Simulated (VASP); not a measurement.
Write the native input for VASP 6.6.1 that does the following.

```yaml
Task: md scan
Functional: r2SCAN
Potentials_or_basis: VASP PAW PBE potentials, release 64 (S, Mg)
Cutoff: 390 eV
k_mesh: 8 × 8 × 8
Occupations: gaussian, width 0.03 eV
Spin: no spin polarisation
Mode_name: optical mode at Gamma along x
Step_ang: 0.01
Start_ang: -0.04
Mode_mass_amu: 13.8245
Ladder: scan
Ladder_role: tight
Further_INCAR_settings: ALGO = Normal; EDIFF = 1e-08; ISYM = 0; IBRION = 0; POTIM = 1; NSW = 9
```

The structure of MgS (Niningerite) lies in POSCAR:

```
MgS
1.0
    0.0000000000      2.6016500000      2.6016500000
    2.6016500000      0.0000000000      2.6016500000
    2.6016500000      2.6016500000      0.0000000000
S Mg
1 1
Direct
    0.5033148756      0.4966851244      0.4966851244
   -0.0043725535      0.0043725535      0.0043725535

    0.0043120731   0.0000000000   0.0000000000
   -0.0056879269   0.0000000000   0.0000000000
```

One way to write it, as run:

INCAR

```
SYSTEM = MgS
METAGGA  = R2SCAN         ! meta-GGA
LMIXTAU  = .TRUE.       
PREC     = Accurate       ! precision mode
ENCUT    = 390            ! plane-wave cutoff, eV
EDIFF    = 1E-8           ! SCF threshold, eV
ALGO     = Normal         ! electronic algorithm
LREAL    = .FALSE.        ! projectors in reciprocal space
LASPH    = .TRUE.         ! aspherical terms in the spheres
ISMEAR   = 0              ! smearing method
SIGMA    = 0.03           ! smearing width, eV
ISYM     = 0            
LWAVE    = .FALSE.        ! write WAVECAR
LCHARG   = .FALSE.        ! write CHGCAR
IBRION   = 0              ! ionic algorithm
SMASS    = -2           
POTIM    = 1              ! step
NSW      = 9              ! ionic steps
NELMIN   = 4            
KPAR     = 2
```

KPOINTS

```
Automatic mesh
0
Gamma
  8 8 8
  0 0 0
```

Potentials or basis: VASP PAW PBE potentials, release 64 (S, Mg).

Run with:

```console
$ cat potpaw_PBE.64/S/POTCAR potpaw_PBE.64/Mg/POTCAR > POTCAR
$ mpirun -np 2 vasp_std > vasp.out
```

Run time: 2.3 min on 2 MPI ranks on Intel(R) Xeon(R) 6975P-C (Granite Rapids), on a shared host, peak memory 0.22 GiB a rank.
